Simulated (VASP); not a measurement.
# AgBr (F-43m): band edges, masses and strain, part 3 of 6

Aim: the gap of AgBr, the masses at its band edges and their response to strain. The start is a computed cell from the Materials Project.

VASP 6.6.1, plane waves and PAW; the level of theory is named at each step.

So far, least gap on mesh and path (eV): step 3 (bands on a dense mesh, LDA) 0.812; step 5 (bands with spin-orbit coupling, LDA, spin-orbit coupling) 0.741.

### 7. Dielectric tensor, Born charges and zone-centre modes

This step: LDA; plane waves and PAW (Ag, Br) (VASP 6.6.1).

Perturbation theory gives the screening, the Born charges and the zone-centre modes; it wants a tight threshold.

The input, INCAR:

```
SYSTEM = AgBr
PREC = Accurate
ENCUT = 400
EDIFF = 1E-08
NELM = 100
ISMEAR = 0
SIGMA = 0.02
LREAL = .FALSE.
ALGO = Normal
GGA = CA
NBANDS = 15
LASPH = .TRUE.
LORBIT = 11
LWAVE = .FALSE.
LCHARG = .FALSE.
KPAR = 4
IBRION = 8
LEPSILON = .TRUE.
```

The input, POSCAR:

```
AgBr
1.0
    0.0000000000      3.1198960000      3.1198960000
    3.1198960000      0.0000000000      3.1198960000
    3.1198960000      3.1198960000      0.0000000000
Ag Br
1 1
Direct
    0.0000000000      0.0000000000      0.0000000000
    0.7500000000      0.7500000000      0.7500000000
```

The input, KPOINTS:

```
Automatic mesh
0
Gamma
12 12 12
0 0 0
```

The projector-augmented-wave data sets are Ag and Br (LDA family, release 64).

The run is started by

```sh
$ mpirun -np 4 vasp_std
```

The log of the run:

```text
[... set-up lines as in an earlier step ...]
 entering main loop
       N       E                     dE             d eps       ncg     rms          rms(c)
DAV:   1     0.781047772619E+02    0.78105E+02   -0.70698E+03  2312   0.826E+02
DAV:   2    -0.333467549833E+01   -0.81439E+02   -0.76707E+02  2636   0.190E+02
DAV:   3    -0.636825840267E+01   -0.30336E+01   -0.30265E+01  2601   0.382E+01
DAV:   4    -0.638931090398E+01   -0.21053E-01   -0.21052E-01  2790   0.344E+00
DAV:   5    -0.638955345797E+01   -0.24255E-03   -0.24255E-03  2720   0.360E-01    0.516E+00
DAV:   6    -0.628661672239E+01    0.10294E+00   -0.21537E-01  2517   0.667E+00    0.371E+00
DAV:   7    -0.628124640475E+01    0.53703E-02   -0.54116E-02  2419   0.148E+00    0.153E+00
DAV:   8    -0.627945796795E+01    0.17884E-02   -0.29242E-03  2727   0.585E-01    0.250E-01
DAV:   9    -0.627935280466E+01    0.10516E-03   -0.46757E-04  2615   0.278E-01    0.360E-02
DAV:  10    -0.627936113286E+01   -0.83282E-05   -0.17719E-05  2748   0.498E-02    0.143E-02
DAV:  11    -0.627936415278E+01   -0.30199E-05   -0.40896E-06  2503   0.141E-02    0.369E-03
DAV:  12    -0.627936394304E+01    0.20973E-06   -0.56148E-07  2699   0.810E-03    0.126E-03
DAV:  13    -0.627936398248E+01   -0.39432E-07   -0.11989E-07  2531   0.262E-03    0.578E-04
DAV:  14    -0.627936398365E+01   -0.11698E-08   -0.31044E-09  1976   0.839E-04
   1 F= -.62793640E+01 E0= -.62793640E+01  d E =-.168515E-11
 Linear response reoptimize wavefunctions to high precision
DAV:   1    -0.627936398304E+01    0.60345E-09   -0.87654E-10  2067   0.416E-04
DAV:   2    -0.627936398304E+01    0.90949E-12   -0.20208E-10  1318   0.918E-05
 Linear response G [H, r] |phi>, progress :
  Direction:   1
       N       E                     dE             d eps       ncg     rms
RMM:   1    -0.849808161664E+02   -0.84981E+02   -0.43669E+01  5027   0.680E+01
RMM:   2    -0.763536953406E+02    0.86271E+01   -0.33160E+00  3521   0.133E+01
RMM:   3    -0.763772448717E+02   -0.23550E-01   -0.16710E-02  3624   0.124E+00
RMM:   4    -0.763792006303E+02   -0.19558E-02    0.44312E-04  3830   0.158E-01
RMM:   5    -0.763792645370E+02   -0.63907E-04    0.33914E-04  3888   0.268E-02
RMM:   6    -0.763792739481E+02   -0.94111E-05    0.26287E-04  3974   0.506E-03
RMM:   7    -0.763792741041E+02   -0.15596E-06    0.26593E-04  3916   0.128E-03
RMM:   8    -0.763792743639E+02   -0.25983E-06    0.25393E-04  3651   0.571E-04
RMM:   9    -0.763792744092E+02   -0.45362E-07    0.23065E-04  2598   0.448E-04
RMM:  10    -0.763792746538E+02   -0.24452E-06    0.11025E-04  2365   0.442E-04
RMM:  11    -0.763792722507E+02    0.24030E-05   -0.12977E-04  2248   0.441E-04
RMM:  12    -0.763792710870E+02    0.11637E-05   -0.11923E-04  2142   0.442E-04
 Linear response G [H, r] |phi>, progress :
  Direction:   2
       N       E                     dE             d eps       ncg     rms
RMM:   1    -0.842898149461E+02   -0.84290E+02   -0.45225E+01  4995   0.672E+01
RMM:   2    -0.779020081110E+02    0.63878E+01   -0.30786E+00  3487   0.127E+01
RMM:   3    -0.779267808618E+02   -0.24773E-01   -0.13813E-02  3630   0.119E+00
RMM:   4    -0.779287593530E+02   -0.19785E-02    0.24057E-05  3824   0.150E-01
RMM:   5    -0.779288232371E+02   -0.63884E-04   -0.14038E-04  3858   0.251E-02
RMM:   6    -0.779288375616E+02   -0.14324E-04   -0.26794E-04  3959   0.462E-03
RMM:   7    -0.779288365330E+02    0.10287E-05   -0.25772E-04  3915   0.113E-03
RMM:   8    -0.779288365906E+02   -0.57681E-07   -0.26232E-04  3528   0.483E-04
RMM:   9    -0.779288361893E+02    0.40139E-06   -0.26844E-04  2483   0.374E-04
RMM:  10    -0.779288337176E+02    0.24716E-05   -0.32158E-04  2291   0.369E-04
RMM:  11    -0.779288269613E+02    0.67563E-05   -0.49805E-04  2150   0.370E-04
RMM:  12    -0.779288310560E+02   -0.40947E-05   -0.29947E-04  2039   0.370E-04
 Linear response G [H, r] |phi>, progress :
  Direction:   3
       N       E                     dE             d eps       ncg     rms
RMM:   1    -0.797514074386E+02   -0.79751E+02    0.13673E+01  4939   0.693E+01
RMM:   2    -0.707892378667E+02    0.89622E+01   -0.41201E+00  3517   0.146E+01
RMM:   3    -0.708003385888E+02   -0.11101E-01   -0.40946E-02  3575   0.137E+00
RMM:   4    -0.708006045623E+02   -0.26597E-03   -0.58512E-04  3755   0.168E-01
RMM:   5    -0.708006100537E+02   -0.54915E-05   -0.13029E-05  3843   0.278E-02
RMM:   6    -0.708006105690E+02   -0.51523E-06   -0.33014E-06  3929   0.527E-03
RMM:   7    -0.708006103834E+02    0.18560E-06    0.44669E-04  3802   0.140E-03
RMM:   8    -0.708006105815E+02   -0.19815E-06    0.51625E-04  3442   0.682E-04
RMM:   9    -0.708006105408E+02    0.40759E-07    0.46075E-04  2594   0.557E-04
RMM:  10    -0.708006104227E+02    0.11806E-06    0.33814E-04  2233   0.543E-04
RMM:  11    -0.708006105278E+02   -0.10508E-06    0.42848E-04  2159   0.550E-04
RMM:  12    -0.708006104302E+02    0.97583E-07    0.42967E-04  2020   0.542E-04
 Linear response to external field (no local field effect), progress :
  Direction:   1
       N       E                     dE             d eps       ncg     rms          rms(c)
RMM:   1    -0.714883435015E+00   -0.71488E+00   -0.31281E+00  4613   0.340E+00
RMM:   2    -0.790649880218E+00   -0.75766E-01   -0.10201E-02  3540   0.544E-01
RMM:   3    -0.790780390133E+00   -0.13051E-03   -0.17460E-04  3545   0.655E-02
RMM:   4    -0.790783187506E+00   -0.27974E-05   -0.41410E-06  3635   0.992E-03
RMM:   5    -0.790783183427E+00    0.40782E-08   -0.19825E-07  3652   0.186E-03
RMM:   6    -0.790783179534E+00    0.38933E-08   -0.18612E-08  3308   0.349E-04
 change of polarisation eV/A/(eV/A) component  1 :     1.582     0.486     0.182
 dielectric tensor                  component  1 :     5.712     1.448     0.542
 Linear response to external field (no local field effect), progress :
  Direction:   2
       N       E                     dE             d eps       ncg     rms          rms(c)
RMM:   1    -0.769745456792E+00   -0.76975E+00   -0.34225E+00  4626   0.348E+00
RMM:   2    -0.854487947256E+00   -0.84742E-01   -0.12014E-02  3514   0.579E-01
RMM:   3    -0.854637179377E+00   -0.14923E-03   -0.20246E-04  3557   0.699E-02
RMM:   4    -0.854640553053E+00   -0.33737E-05   -0.45981E-06  3633   0.107E-02
RMM:   5    -0.854640564921E+00   -0.11868E-07   -0.19116E-07  3643   0.199E-03
RMM:   6    -0.854640563375E+00    0.15463E-08   -0.51182E-09  3295   0.374E-04
 change of polarisation eV/A/(eV/A) component  2 :     0.486     1.709    -0.287
 dielectric tensor                  component  2 :     1.448     6.092    -0.854
 Linear response to external field (no local field effect), progress :
  Direction:   3
       N       E                     dE             d eps       ncg     rms          rms(c)
RMM:   1    -0.504523962571E+00   -0.50452E+00   -0.19723E+00  4494   0.297E+00
RMM:   2    -0.557292752873E+00   -0.52769E-01   -0.70410E-03  3547   0.470E-01
RMM:   3    -0.557378307237E+00   -0.85554E-04   -0.11813E-04  3503   0.533E-02
RMM:   4    -0.557380226479E+00   -0.19192E-05   -0.25025E-06  3604   0.780E-03
RMM:   5    -0.557380240409E+00   -0.13930E-07   -0.11671E-07  3539   0.145E-03
RMM:   6    -0.557380238908E+00    0.15013E-08   -0.87316E-09  3115   0.275E-04
 change of polarisation eV/A/(eV/A) component  3 :     0.183    -0.287     1.115
 dielectric tensor                  component  3 :     0.544    -0.855     4.321
 Linear response to external field, progress :
  Direction:   1
       N       E                     dE             d eps       ncg     rms          rms(c)
RMM:   1    -0.662675670808E+00   -0.66268E+00   -0.28372E+00 17696   0.328E+00
RMM:   2    -0.734135213392E+00   -0.71460E-01   -0.96676E-03 13783   0.531E-01    0.144E+00
RMM:   3    -0.691924813465E+00    0.42210E-01   -0.35445E-02 13319   0.940E-01    0.734E-01
RMM:   4    -0.697039255829E+00   -0.51144E-02   -0.32039E-02 13908   0.886E-01    0.147E-01
RMM:   5    -0.705049566104E+00   -0.80103E-02   -0.70054E-04 13869   0.167E-01    0.239E-02
RMM:   6    -0.705512901659E+00   -0.46334E-03   -0.19966E-05 13912   0.257E-02    0.125E-02
RMM:   7    -0.705864954224E+00   -0.35205E-03   -0.35951E-06 14108   0.115E-02    0.277E-03
RMM:   8    -0.705899995636E+00   -0.35041E-04   -0.28819E-07 14282   0.363E-03    0.487E-04
RMM:   9    -0.705914228140E+00   -0.14233E-04   -0.29799E-07 14434   0.732E-04    0.253E-04
RMM:  10    -0.705914715382E+00   -0.48724E-06   -0.47514E-07 13680   0.244E-04    0.202E-05
RMM:  11    -0.705914486941E+00    0.22844E-06   -0.12544E-07  7952   0.455E-05    0.127E-05
RMM:  12    -0.705914307902E+00    0.17904E-06   -0.42802E-08  6000   0.456E-05    0.107E-06
 change of polarisation eV/A/(eV/A) component  1 :     1.345     0.188     0.099
 dielectric tensor                  component  1 :     5.008     0.561     0.295
 Linear response to external field, progress :
  Direction:   2
       N       E                     dE             d eps       ncg     rms          rms(c)
RMM:   1    -0.663708918328E+00   -0.66371E+00   -0.28475E+00 17691   0.328E+00
RMM:   2    -0.734136492308E+00   -0.70428E-01   -0.96982E-03 13783   0.531E-01    0.144E+00
RMM:   3    -0.691928532556E+00    0.42208E-01   -0.35450E-02 13324   0.940E-01    0.734E-01
RMM:   4    -0.697042671922E+00   -0.51141E-02   -0.32043E-02 13907   0.885E-01    0.147E-01
RMM:   5    -0.705051714036E+00   -0.80090E-02   -0.71282E-04 13871   0.167E-01    0.239E-02
RMM:   6    -0.705513672548E+00   -0.46196E-03   -0.21028E-05 13913   0.257E-02    0.125E-02
RMM:   7    -0.705866027568E+00   -0.35236E-03   -0.38428E-06 14097   0.115E-02    0.277E-03
RMM:   8    -0.705901119016E+00   -0.35091E-04   -0.25283E-08 14287   0.363E-03    0.485E-04
RMM:   9    -0.705915317763E+00   -0.14199E-04    0.14788E-06 14449   0.730E-04    0.253E-04
RMM:  10    -0.705915796821E+00   -0.47906E-06    0.65465E-07 13708   0.244E-04    0.202E-05
RMM:  11    -0.705915571265E+00    0.22556E-06    0.16037E-07  7956   0.453E-05    0.127E-05
RMM:  12    -0.705915393071E+00    0.17819E-06   -0.22132E-08  6039   0.455E-05    0.109E-06
 change of polarisation eV/A/(eV/A) component  2 :     0.172     1.345     0.054
 dielectric tensor                  component  2 :     0.512     5.008     0.160
 Linear response to external field, progress :
  Direction:   3
       N       E                     dE             d eps       ncg     rms          rms(c)
RMM:   1    -0.664264438586E+00   -0.66426E+00   -0.28531E+00 17691   0.328E+00
RMM:   2    -0.734136096173E+00   -0.69872E-01   -0.96323E-03 13783   0.531E-01    0.144E+00
RMM:   3    -0.691926809507E+00    0.42209E-01   -0.35466E-02 13321   0.940E-01    0.734E-01
RMM:   4    -0.697039241224E+00   -0.51124E-02   -0.32082E-02 13907   0.886E-01    0.147E-01
RMM:   5    -0.705050523326E+00   -0.80113E-02   -0.71155E-04 13872   0.167E-01    0.239E-02
RMM:   6    -0.705513362213E+00   -0.46284E-03   -0.21318E-05 13913   0.257E-02    0.125E-02
RMM:   7    -0.705865136741E+00   -0.35177E-03   -0.39895E-06 14087   0.115E-02    0.277E-03
RMM:   8    -0.705900132299E+00   -0.34996E-04    0.57672E-08 14273   0.363E-03    0.486E-04
RMM:   9    -0.705914326038E+00   -0.14194E-04    0.11531E-06 14422   0.731E-04    0.253E-04
RMM:  10    -0.705914809592E+00   -0.48355E-06   -0.34178E-07 13708   0.244E-04    0.202E-05
RMM:  11    -0.705914586666E+00    0.22293E-06    0.81136E-08  7964   0.455E-05    0.127E-05
RMM:  12    -0.705914406530E+00    0.18014E-06    0.32032E-08  6013   0.457E-05    0.108E-06
 change of polarisation eV/A/(eV/A) component  3 :     0.133     0.154     1.345
 dielectric tensor                  component  3 :     0.396     0.459     5.008
 Linear response DOF=           2
 Linear response progress:
  Degree of freedom:   1/  2
       N       E                     dE             d eps       ncg     rms          rms(c)
RMM:   1    -0.307846423700E+00   -0.30785E+00   -0.21727E-01 13508   0.369E+00
RMM:   2    -0.305326549059E+00    0.25199E-02   -0.25168E-03 12632   0.375E-01    0.885E-02
RMM:   3    -0.305290498378E+00    0.36051E-04   -0.29963E-05 13989   0.418E-02    0.546E-02
RMM:   4    -0.305270371207E+00    0.20127E-04   -0.84953E-06 14588   0.187E-02    0.226E-03
RMM:   5    -0.305279227845E+00   -0.88566E-05   -0.15706E-07 14547   0.242E-03    0.131E-03
RMM:   6    -0.305286326426E+00   -0.70986E-05   -0.90720E-08 14499   0.150E-03    0.257E-04
RMM:   7    -0.305285955993E+00    0.37043E-06   -0.82394E-09 14883   0.309E-04    0.879E-05
RMM:   8    -0.305286339056E+00   -0.38306E-06   -0.52859E-09 14842   0.989E-05    0.176E-05
RMM:   9    -0.305286256817E+00    0.82239E-07   -0.45154E-09 14703   0.416E-05    0.363E-06
RMM:  10    -0.305286275756E+00   -0.18939E-07   -0.45651E-09 14960   0.200E-05    0.253E-06
RMM:  11    -0.305286274482E+00    0.12741E-08    0.24829E-09 12852   0.173E-05    0.541E-07
 first order change of Fermi-energy   0.91993E-01
 force on displaced ion       1 direction 1 :  -1.528   0.000   0.000
 Born effective charge ion    1 direction 1 :   1.330   0.000   0.000
 Linear response progress:
  Degree of freedom:   2/  2
       N       E                     dE             d eps       ncg     rms          rms(c)
RMM:   1    -0.140308825262E+00   -0.14031E+00    0.83485E-02 19865   0.191E+00
RMM:   2    -0.138882521830E+00    0.14263E-02   -0.21851E-03 12856   0.314E-01    0.104E-01
RMM:   3    -0.138941766618E+00   -0.59245E-04   -0.43716E-05 13917   0.442E-02    0.577E-02
RMM:   4    -0.139043198994E+00   -0.10143E-03   -0.17403E-05 14083   0.271E-02    0.631E-03
RMM:   5    -0.139056993240E+00   -0.13794E-04   -0.38823E-07 14042   0.391E-03    0.178E-03
RMM:   6    -0.139054712646E+00    0.22806E-05   -0.12083E-07 14269   0.161E-03    0.448E-04
RMM:   7    -0.139053993309E+00    0.71934E-06    0.12270E-09 14210   0.385E-04    0.503E-05
RMM:   8    -0.139053943559E+00    0.49750E-07    0.23091E-09 14398   0.597E-05    0.355E-05
RMM:   9    -0.139053856983E+00    0.86576E-07    0.18933E-09 14212   0.329E-05    0.514E-06
RMM:  10    -0.139053888720E+00   -0.31737E-07    0.11725E-09 14447   0.148E-05    0.280E-06
RMM:  11    -0.139053899570E+00   -0.10850E-07    0.56435E-09 10420   0.114E-05    0.117E-06
RMM:  12    -0.139053902846E+00   -0.32764E-08    0.37442E-09  9146   0.111E-05    0.731E-08
 first order change of Fermi-energy  -0.92019E-01
 force on displaced ion       2 direction 1 :  -1.560   0.000   0.000
 Born effective charge ion    2 direction 1 :  -1.331   0.000   0.000
 Born effective charges drift removed
 Linear response finished
```

Wall time 19 min (4 MPI ranks of AMD EPYC 7R43, shared host); peak memory 1.8 GiB; 73 min of CPU time.

OUTCAR, selected parts (step 7):

```text
   k-points           NKPTS =     72   k-points in BZ     NKDIM =     72   number of bands    NBANDS=     15

   NELECT =      18.0000    total number of electrons

  Total       -1.3830703     -1.3830703     -1.3830703      0.0000000      0.0000000     -0.0000000
  in kB      -36.4841713    -36.4841713    -36.4841713      0.0000000      0.0000000     -0.0000000
  external PRESSURE =     -36.4841713 kB  Pullay stress =       0.0000000 kB

 MACROSCOPIC STATIC DIELECTRIC TENSOR (including local field effects in DFT)
 ------------------------------------------------------
           5.008320    -0.000000    -0.000000
          -0.000000     5.008320     0.000000
          -0.000000     0.000000     5.008320
 ------------------------------------------------------

 PIEZOELECTRIC TENSOR (including local field effects)  for field in x, y, z        (C/m^2)
          XX          YY          ZZ          XY          YZ          ZX
  --------------------------------------------------------------------------------
  x     0.00000    -0.00000     0.00000     0.00000     0.36585     0.00000
  y    -0.00000    -0.00000    -0.00000     0.00000     0.00000     0.36585
  z    -0.00000     0.00000     0.00000     0.36585     0.00000     0.00000

 BORN EFFECTIVE CHARGES (including local field effects) (in |e|, cummulative output)
 ---------------------------------------------------------------------------------
 ion    1
    1     1.32939     0.00000    -0.00000
    2     0.00000     1.32939     0.00000
    3    -0.00000     0.00000     1.32939
 ion    2
    1    -1.32939    -0.00000     0.00000
    2     0.00000    -1.32939    -0.00000
    3     0.00000    -0.00000    -1.32939

 Eigenvectors and eigenvalues of the dynamical matrix
 ----------------------------------------------------

   1 f  =    2.869603 THz    18.030247 2PiTHz   95.719649 cm-1    11.867719 meV
             X         Y         Z           dx          dy          dz
      0.000000  0.000000  0.000000    -0.648501    0.000000    0.000000
      4.679844  4.679844  4.679844     0.761214    0.000000    0.000000

   2 f  =    2.869603 THz    18.030247 2PiTHz   95.719649 cm-1    11.867719 meV
             X         Y         Z           dx          dy          dz
      0.000000  0.000000  0.000000     0.000000   -0.648501    0.000000
      4.679844  4.679844  4.679844     0.000000    0.761214    0.000000

   3 f  =    2.869603 THz    18.030247 2PiTHz   95.719649 cm-1    11.867719 meV
             X         Y         Z           dx          dy          dz
      0.000000  0.000000  0.000000     0.000000    0.000000   -0.648501
      4.679844  4.679844  4.679844     0.000000    0.000000    0.761214

   4 f/i=    0.014474 THz     0.090940 2PiTHz    0.482784 cm-1     0.059858 meV
             X         Y         Z           dx          dy          dz
      0.000000  0.000000  0.000000    -0.761214    0.000000    0.000000
      4.679844  4.679844  4.679844    -0.648501    0.000000    0.000000

   5 f/i=    0.014474 THz     0.090940 2PiTHz    0.482784 cm-1     0.059858 meV
             X         Y         Z           dx          dy          dz
      0.000000  0.000000  0.000000     0.000000    0.761214    0.000000
      4.679844  4.679844  4.679844     0.000000    0.648501    0.000000

   6 f/i=    0.014474 THz     0.090940 2PiTHz    0.482784 cm-1     0.059858 meV
             X         Y         Z           dx          dy          dz
      0.000000  0.000000  0.000000     0.000000    0.000000    0.761214
      4.679844  4.679844  4.679844     0.000000    0.000000    0.648501

 MACROSCOPIC STATIC DIELECTRIC TENSOR IONIC CONTRIBUTION
 ------------------------------------------------------
           3.409539     0.000000    -0.000000
           0.000000     3.409539     0.000000
          -0.000000     0.000000     3.409539
 ------------------------------------------------------

 ELASTIC MODULI CONTR FROM IONIC RELAXATION (kBar)
 Direction    XX          YY          ZZ          XY          YZ          ZX
 --------------------------------------------------------------------------------
 XX          -0.0000     -0.0000     -0.0000     -0.0000      0.0000     -0.0000
 YY          -0.0000     -0.0000     -0.0000     -0.0000     -0.0000      0.0000
 ZZ          -0.0000     -0.0000     -0.0000     -0.0000     -0.0000     -0.0000
 XY          -0.0000     -0.0000     -0.0000    -98.3003      0.0000     -0.0000
 YZ           0.0000     -0.0000     -0.0000      0.0000    -98.3003      0.0000
 ZX          -0.0000      0.0000     -0.0000     -0.0000      0.0000    -98.3003
 --------------------------------------------------------------------------------

 PIEZOELECTRIC TENSOR IONIC CONTR  for field in x, y, z        (C/m^2)
          XX          YY          ZZ          XY          YZ          ZX
  --------------------------------------------------------------------------------
  x     0.00000    -0.00000    -0.00000     0.00000    -0.54475     0.00000
  y    -0.00000     0.00000    -0.00000    -0.00000     0.00000    -0.54475
  z    -0.00000    -0.00000    -0.00000    -0.54475     0.00000    -0.00000

[... 8 parts as in an earlier step ...]

[... 3 further parts left out ...]
```

Energies printed during the response cycles are not total energies of the cell. With a direct gap this small, the dielectric response converges slowly with the mesh, so tensor and charges are uncertain; a mesh that holds the point of the least gap tends to give too large a tensor.

This step gave:

| Item | Value |
| --- | --- |
| bands | 15 |
| irreducible k-points | 72 |
| pressure of the cell | -3.648 GPa |
| largest force of the cell | 0 eV/Å |
| Fermi energy | 1.300 eV |
| valence top at k | 0, 0, 0 |
| gap on the k-mesh | 0.8126 eV |
| least direct gap on the k-mesh | 0.8126 eV |

Electronic dielectric tensor with local fields:

```
5.01 0.00 0.00
0.00 5.01 0.00
0.00 0.00 5.01
```

Ionic part of the static dielectric tensor:

```
3.41 0.00 0.00
0.00 3.41 0.00
0.00 0.00 3.41
```

Born effective charge (e), principal values of the symmetric part by kind of site:

```csv
atom,atoms with these values,low,middle,high,mean
Ag1,1,1.33,1.33,1.33,1.33
Br2,1,-1.33,-1.33,-1.33,-1.33
```

In full for Br2:

```
-1.33  0.00  0.00
 0.00 -1.33  0.00
 0.00  0.00 -1.33
```

Infrared lines, with heights relative to the strongest:

```csv
position (cm⁻¹),lines merged,"squared mode dipole, relative"
96,3,100
```

(Continued in part 4 of 6.)

[Lines on the potential files, build, host, timing and source positions are cut from VASP's logs without a mark.]

[Logs are printed without paths, hosts, clocks, repeated set-up lines and the standing remarks that a program may print on its own settings, such as how far it seeks lower states.]

[Hosts, paths, dates, database ids (printed as entryN), source tags and the programs' standing remarks are cut or masked in the printed files.]

[In band tables of VASP the shares of atoms and orbitals are scaled to a sum of 1 inside the atoms' spheres.]

[Gaps and slopes under strain along one axis are those of the sampled path and mesh points; where strain splits equal valleys, another of them can be the edge.]
